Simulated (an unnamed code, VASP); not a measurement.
# NaNiO2 in two plane-wave programs

One calculation is typed for both programs; each brings its own data sets and cutoff. How far apart do they land?

Main program and level: unnamed code; plane waves, with VASP 6.6.1 beside it; relaxation of cell and atoms at r2SCAN.

## 1. The structure

It takes space group R-3m (No. 166, trigonal). The conventional cell has a = 2.945 Å, b = 2.945 Å, c = 15.519 Å, α = 90.00°, β = 90.00°, γ = 120.00°. Na has 6 O at 2.33 Å nearest. Ni has 6 O at 1.97 Å nearest. Nearest to O lie 3 Ni at 1.97 Å and 3 Na at 2.33 Å. Farther neighbours and most contacts between anions are not listed.

Structure file:

```cif
data_structure
_symmetry_space_group_name_H-M 'P 1'
_symmetry_Int_Tables_number 1
_cell_length_a 5.4452
_cell_length_b 5.4452
_cell_length_c 5.4452
_cell_angle_alpha 31.381
_cell_angle_beta 31.381
_cell_angle_gamma 31.381
_cell_volume 38.86
loop_
_atom_site_label
_atom_site_type_symbol
_atom_site_fract_x
_atom_site_fract_y
_atom_site_fract_z
_atom_site_occupancy
Na1 Na 0.50000 0.50000 0.50000 1
Ni2 Ni 0.00000 0.00000 0.00000 1
O3 O 0.26897 0.26897 0.26897 1
O4 O 0.73103 0.73103 0.73103 1
```

## 2. VASP: relaxation of cell and atoms, r2SCAN

The relaxed volume is the usual yardstick between codes: its relative difference is about their pressure difference at one cell divided by the bulk modulus.

Lines of VASP's logs that name or quote its potential files are left out.

File INCAR:

```
SYSTEM = NaNiO2
PREC = Accurate
ENCUT = 560
EDIFF = 1E-06
NELM = 100
ISMEAR = -1
SIGMA = 0.05
LREAL = .FALSE.
ALGO = Normal
METAGGA = R2SCAN
LASPH = .TRUE.
NBANDS = 23
ISPIN = 2
MAGMOM = 0.01 1.01 -0.01 -0.01
LMAXMIX = 4
LORBIT = 11
LWAVE = .FALSE.
LCHARG = .FALSE.
KPAR = 8
IBRION = 2
NSW = 60
ISIF = 3
EDIFFG = -0.01
```

File POSCAR:

```
NaNiO2
1.0
    1.4725919176      0.8502013400      5.1728483878
   -1.4725919176      0.8502013400      5.1728483878
    0.0000000000     -1.7004026800      5.1728483878
Na Ni O
1 1 2
Direct
    0.5000000000      0.5000000000      0.5000000000
    0.0000000000      0.0000000000      0.0000000000
    0.2689656700      0.2689656700      0.2689656700
    0.7310343300      0.7310343300      0.7310343300
```

File KPOINTS:

```
Automatic mesh
0
Gamma
10 10 10
0 0 0
```

The projector-augmented-wave data sets are Na_pv, Ni and O (PBE family, release 64).

On the command line:

```sh
$ mpirun -np 8 vasp_std
```

Numbers of over 12 decimals in the logs are rounded to 6 here.

What it wrote:

```text
[banner, memory and clock lines left out]
running    8 mpi-ranks, on    1 nodes
 distrk:  each k-point on    1 cores,    8 groups
 distr:  one band on    1 cores,    1 groups

 POSCAR found type information on POSCAR NaNiO
 POSCAR found :  3 types and       4 ions
|                                                                             |
|           W    W    AA    RRRRR   N    N  II  N    N   GGGG   !!!           |
|           W    W   A  A   R    R  NN   N  II  NN   N  G    G  !!!           |
|           W    W  A    A  R    R  N N  N  II  N N  N  G       !!!           |
|           W WW W  AAAAAA  RRRRR   N  N N  II  N  N N  G  GGG   !            |
|           WW  WW  A    A  R   R   N   NN  II  N   NN  G    G                |
|           W    W  A    A  R    R  N    N  II  N    N   GGGG   !!!           |
|                                                                             |
|     For optimal performance we recommend to set                             |
|       NCORE = 2 up to number-of-cores-per-socket                            |
|     NCORE specifies how many cores store one orbital (NPAR=cpu/NCORE).      |
|     This setting can greatly improve the performance of VASP for DFT.       |
|     The default, NCORE=1 might be grossly inefficient on modern             |
|     multi-core architectures or massively parallel machines. Do your        |
|     Unfortunately you need to use the default for GW and RPA                |
|     calculations (for HF NCORE is supported but not extensively tested      |
|     yet).                                                                   |
|                                                                             |

|                                                                             |
|               ----> ADVICE to this user running VASP <----                  |
|                                                                             |
|     You enforced a specific xc type in the INCAR file but a different       |
|     [... a line on the potential file left out ...]
|     I HOPE YOU KNOW WHAT YOU ARE DOING!                                     |
|                                                                             |

 LDA part: xc-table for (None), standard interpolation
 POSCAR, INCAR and KPOINTS ok, starting setup
 FFT: planning ... GRIDC
 FFT: planning ... GRID_SOFT
 FFT: planning ... GRID
 WAVECAR not read
 entering main loop
       N       E                     dE             d eps       ncg     rms          rms(c)
DAV:   1     0.270191792876E+03    0.27019E+03   -0.15484E+04 10854   0.179E+03
DAV:   2    -0.184780999731E+02   -0.28867E+03   -0.26530E+03 11345   0.435E+02
DAV:   3    -0.448927235998E+02   -0.26415E+02   -0.25932E+02 12737   0.134E+02
DAV:   4    -0.454323350537E+02   -0.53961E+00   -0.53869E+00 12395   0.202E+01
DAV:   5    -0.454463634773E+02   -0.14028E-01   -0.14028E-01 14048   0.309E+00    0.230E+01
DAV:   6    -0.389809329811E+02    0.64654E+01   -0.13289E+02 14588   0.116E+02    0.349E+01
DAV:   7    -0.328616419998E+02    0.61193E+01   -0.31553E+01 12210   0.806E+01    0.740E+00
DAV:   8    -0.330144448168E+02   -0.15280E+00   -0.16437E+00 13169   0.104E+01    0.441E+00
DAV:   9    -0.330284588752E+02   -0.14014E-01   -0.98282E-02 17048   0.516E+00    0.140E+00
DAV:  10    -0.330365527067E+02   -0.80938E-02   -0.30985E-02 14207   0.155E+00    0.455E-01
DAV:  11    -0.330356839592E+02    0.86875E-03   -0.64903E-03 15961   0.133E+00    0.173E-01
DAV:  12    -0.330357425538E+02   -0.58595E-04   -0.80314E-04 13525   0.324E-01    0.651E-02
DAV:  13    -0.330357279062E+02    0.14648E-04   -0.18693E-04 13772   0.108E-01    0.464E-02
DAV:  14    -0.330357517969E+02   -0.23891E-04   -0.25868E-05 11896   0.105E-01    0.941E-03
DAV:  15    -0.330357533035E+02   -0.15066E-05   -0.40855E-06 13348   0.223E-02    0.283E-03
DAV:  16    -0.330357517239E+02    0.15796E-05   -0.25620E-07  7086   0.651E-03    0.139E-03
DAV:  17    -0.330357508817E+02    0.84220E-06   -0.97837E-08  6428   0.403E-03
   1 F= -.33035751E+02 E0= -.33026915E+02  d E =-.330358E+02  mag=     1.0000
[...]
2 F= -.33035828E+02 E0= -.33026957E+02  d E =-.768877E-04  mag=     1.0000
[...]
3 F= -.33035828E+02 E0= -.33026958E+02  d E =-.775759E-04  mag=     1.0000
 curvature:  -0.28 expect dE=-0.560E-05 dE for cont linesearch -0.394E-06
 ZBRENT: accuracy reached
 trial: gam= 0.08812 g(F)=  0.163E-04 g(S)=  0.363E-05 ort = 0.116E-04 (trialstep = 0.998E+00)
 search vector abs. value=  0.227E-04
 bond charge predicted
       N       E                     dE             d eps       ncg     rms          rms(c)
DAV:   1    -0.330358388735E+02   -0.10317E-04   -0.52187E-03 10700   0.522E-01    0.300E-02
DAV:   2    -0.330358457962E+02   -0.69227E-05   -0.14584E-04 13355   0.143E-01    0.214E-02
DAV:   3    -0.330358442104E+02    0.15858E-05   -0.15970E-05 13300   0.810E-02    0.135E-02
DAV:   4    -0.330358443107E+02   -0.10028E-06   -0.28865E-06  9178   0.308E-02
   4 F= -.33035844E+02 E0= -.33026950E+02  d E =-.158531E-04  mag=     1.0000
 trial-energy change:   -0.000016  1 .order   -0.000011   -0.000021   -0.000001
 step:   1.0077(harm=  1.0225)  dis= 0.00069  next Energy=   -33.035844 (dE=-0.159E-04)
 reached required accuracy - stopping structural energy minimisation
```

OUTCAR, selected parts (step 2):

```text
ion  position               nearest neighbor table
   1  0.500  0.500  0.500-   3 2.33   4 2.33   3 2.33   3 2.33   4 2.33   4 2.33
   2  0.000  0.000  0.000-   4 1.97   3 1.97   4 1.97   4 1.97   3 1.97   3 1.97
   3  0.269  0.269  0.269-   2 1.97   2 1.97   2 1.97   1 2.33   1 2.33   1 2.33
   4  0.731  0.731  0.731-   2 1.97   2 1.97   2 1.97   1 2.33   1 2.33   1 2.33

  LATTYP: Found a trigonal (rhomboedric) cell.
 ALAT       =     5.4451565375
 COS(alpha) =     0.8537236611

 Subroutine GETGRP returns: Found 12 space group operations
 (whereof 12 operations were pure point group operations)

The static configuration has the point symmetry D_3d.

 Found    116 irreducible k-points:

   k-points           NKPTS =    116   k-points in BZ     NKDIM =    116   number of bands    NBANDS=     23

   dimension x,y,z NGX =    42 NGY =   42 NGZ =   42
   dimension x,y,z NGXF=    84 NGYF=   84 NGZF=   84

   ENCUT  =  560.0 eV  41.16 Ry    6.42 a.u.  10.51 10.51 10.51*2*pi/ulx,y,z

   NELECT =      29.0000    total number of electrons

 k-points in reciprocal lattice and weights: Automatic mesh
   0.00000000  0.00000000  0.00000000       0.001
   0.10000000  0.00000000  0.00000000       0.006
   0.20000000  0.00000000  0.00000000       0.006
   0.30000000  0.00000000 -0.00000000       0.006
   0.40000000  0.00000000  0.00000000       0.006
   0.50000000  0.00000000 -0.00000000       0.003
   0.10000000  0.10000000  0.00000000       0.006
   0.20000000  0.10000000 -0.00000000       0.012
   0.30000000  0.10000000  0.00000000       0.012
[...]
-0.40000000  0.50000000  0.40000000       0.006
   0.50000000  0.50000000  0.50000000       0.001

 average (electrostatic) potential at core
       1 -48.1585       2 -92.6161       3 -73.9395       4 -73.9395

 E-fermi :   4.6669

 spin component 1
 k-point     1 :       0.0000    0.0000    0.0000
  band No.  band energies     occupation
    ...
     10       1.9206      1.00000
     11       2.5761      1.00000
     12       2.8343      1.00000
     13       2.8343      1.00000
     14       2.9662      1.00000
     15       5.3016      0.00000
     16       5.3016      0.00000
     17       9.2045      0.00000
     18      13.2171      0.00000
     19      15.2907      0.00000
    ...

 k-point     2 :       0.1000    0.0000    0.0000
  band No.  band energies     occupation
    ...
     10       1.7086      1.00000
     11       2.5030      1.00000
     12       2.6901      1.00000
     13       2.9761      1.00000
     14       3.1384      1.00000
     15       4.9939      0.00144
     16       5.2361      0.00001
     17       9.6869      0.00000
     18      13.6315      0.00000
     19      15.4508      0.00000
    ...

 k-point     3 :       0.2000    0.0000    0.0000
  band No.  band energies     occupation
    ...
     11       2.3262      1.00000
     12       2.7522      1.00000
     13       3.0772      1.00000
     14       3.1898      1.00000
     15       4.3740      0.99716
     16       5.1287      0.00010
     17      10.8185      0.00000
     18      14.4458      0.00000
     19      15.9020      0.00000
     20      19.3016      0.00000
    ...

 k-point     4 :       0.3000    0.0000   -0.0000
  band No.  band energies     occupation
    ...
     11       2.1230      1.00000
     12       2.3824      1.00000
     13       2.8876      1.00000
     14       3.0872      1.00000
     15       4.1968      0.99992
     16       5.1193      0.00012
     17      12.1466      0.00000
     18      14.8266      0.00000
     19      16.4698      0.00000
     20      17.8023      0.00000
    ...

 k-point     5 :       0.4000    0.0000    0.0000
  band No.  band energies     occupation
    ...
     11       1.5447      1.00000
     12       2.1776      1.00000
     13       2.5084      1.00000
     14       2.8804      1.00000
     15       4.3915      0.99596
     16       5.1802      0.00003
     17      13.4269      0.00000
     18      14.6803      0.00000
     19      16.5579      0.00000
     20      16.7431      0.00000
    ...

 k-point     6 :       0.5000    0.0000   -0.0000
  band No.  band energies     occupation
    ...
     11       1.4360      1.00000
     12       2.0237      1.00000
     13       2.2719      1.00000
     14       2.7759      1.00000
     15       4.5022      0.96428
     16       5.2128      0.00002
     17      14.2513      0.00000
     18      14.4829      0.00000
     19      15.8590      0.00000
     20      16.7505      0.00000
    ...

  Total       -0.0107641     -0.0107641      0.0002068      0.0000000     -0.0000000      0.0000000
  in kB       -0.4443960     -0.4443960      0.0085362      0.0000000     -0.0000000      0.0000000
  external PRESSURE =      -0.2934186 kB  Pullay stress =       0.0000000 kB

  energy-cutoff  :      560.00
  volume of cell :       38.81
      direct lattice vectors                 reciprocal lattice vectors
     1.471544316  0.849596507  5.173473447     0.339779098  0.196171554  0.064431245
    -1.471544316  0.849596507  5.173473447    -0.339779098  0.196171554  0.064431245
     0.000000000 -1.699193014  5.173473447     0.000000000 -0.392343107  0.064431245

 POSITION                                       TOTAL-FORCE (eV/Angst)
 -----------------------------------------------------------------------------------
      0.00000      0.00000      7.76021        -0.000000      0.000000      0.000000
      0.00000      0.00000      0.00000         0.000000      0.000000      0.000000
      0.00000      0.00000      4.17316         0.000000     -0.000000      0.000142
      0.00000      0.00000     11.34726         0.000000     -0.000000     -0.000142
 -----------------------------------------------------------------------------------
    total drift:                                0.000000      0.000000      0.000000

  FREE ENERGIE OF THE ION-ELECTRON SYSTEM (eV)
  ---------------------------------------------------
  free  energy   TOTEN  =       -33.0358443107 eV

  energy  without entropy=      -33.0180548358  energy(sigma->0) =      -33.02694957

 reached required accuracy - stopping structural energy minimisation

 total charge
# of ion       s       p       d       tot
------------------------------------------
    1        0.066   6.010   0.000   6.075
    2        0.424   0.609   8.149   9.182
    3        1.568   3.443   0.000   5.011
    4        1.568   3.443   0.000   5.011
--------------------------------------------------
tot          3.625  13.506   8.149  25.280

 magnetization (x)
# of ion       s       p       d       tot
------------------------------------------
    1        0.004   0.003   0.000   0.007
    2        0.004   0.004   0.938   0.946
    3        0.012  -0.000   0.000   0.011
    4        0.012  -0.000   0.000   0.011
--------------------------------------------------
tot          0.031   0.007   0.938   0.975

[... 6 further parts left out ...]
```

CONTCAR:

```
NaNiO2
   1.00000000000000
     1.4715443162272828    0.8495965070655284    5.1734734468208146
    -1.4715443162272828    0.8495965070655284    5.1734734468208146
     0.0000000000000000   -1.6991930141310567    5.1734734468208146
  Na              Ni              O
     1     1     2
Direct
     0.5000000000000000    0.5000000000000000    0.5000000000000000
     0.0000000000000000    0.0000000000000000    0.0000000000000000
     0.2688817313086042    0.2688817313086042    0.2688817313086042
     0.7311182686913958    0.7311182686913958    0.7311182686913958
```

The cell holds one magnetic atom, so no antiferromagnetic order fits into it. Oxides and halides of Ni are often magnetic insulators, and a metal at this level, without U or exact exchange, may be an artefact.

(Continued in part 2 of 2.)

[Lines on the potential files, build, host, timing and source positions are cut from VASP's logs without a mark.]

[Logs are printed without paths, hosts, clocks, repeated set-up lines and the standing remarks that a program may print on its own settings, such as how far it seeks lower states.]

[Hosts, paths, dates, database ids (printed as entryN), source tags and the programs' standing remarks are cut or masked in the printed files.]
